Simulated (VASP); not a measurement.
Crystal: LiRh.

```
CELL_PARAMETERS angstrom
2.65230 0.00000 0.00000
-1.32615 2.29696 0.00000
0.00000 0.00000 4.32660
ATOMIC_POSITIONS crystal
Rh 0.66667 0.33333 0.00000
Li 0.00000 0.00000 0.50000
```

The cell comes from a database or a generator and needn't be the stable form of this composition.

| Property | Result |
| --- | --- |
| Program | VASP 6.6.1 |
| Task | relaxation of cell and atoms |
| Functional | SCAN |
| Dispersion | D3(BJ) |
| Potentials or basis | VASP PAW PBE potentials, release 64 (Rh_pv, Li_sv) |
| Cutoff | 600 eV |
| k mesh | 11 × 11 × 6 |
| Occupations | fermi-dirac, width 0.05 eV |
| Spin | no spin polarisation |

At the start: pressure -5.0 GPa; volume 13.18 Å³/atom.

Q: How do energy, volume and symmetry change on relaxing?

A: Over 8 steps the energy falls by 7.7 meV/atom and the volume is 12.68 Å³/atom (-3.8 %); space group P-6m2 (No. 187, to 0.05 Å).

The path:
```csv
step,energy change (eV),largest force (eV/Å),pressure (GPa),volume (Å³)
1,0.0000,0.0000,-4.99,26.36
2,-0.0055,0.0000,3.82,24.82
3,-0.0151,0.0000,-0.57,25.50
4,-0.0150,0.0000,-0.08,25.43
5,-0.0150,0.0000,-0.19,25.45
6,-0.0153,0.0000,-0.21,25.41
7,-0.0150,0.0000,0.11,25.28
8,-0.0154,0.0000,-0.15,25.36
```

Final structure:
```xyz
2
Lattice="2.6166 0.0000 0.0000 -1.3083 2.2660 0.0000 0.0000 0.0000 4.2777" Properties=species:S:1:pos:R:3 pbc="T T T"
Rh    1.3083    0.7553    0.0000
Li    0.0000    0.0000    2.1388
```

Caveat: the cutoff is under 1.25 times the usual one of these potentials, so pressure, stress and relaxed cells hold a basis-set (Pulay) error; the PAW data sets were made with another functional, which shifts forces and pressure a little; pairwise dispersion overbinds metals, which lowers pressure and volume.

Cost: the SCAN+D3(BJ) cell relaxation behind this (2 atoms in its input) needed 7.5 min (wall time) on one MPI rank of Intel Xeon Platinum 8488C (Sapphire Rapids). Command: `mpirun -np 1 vasp_std > vasp.out`. The host was shared with other jobs.
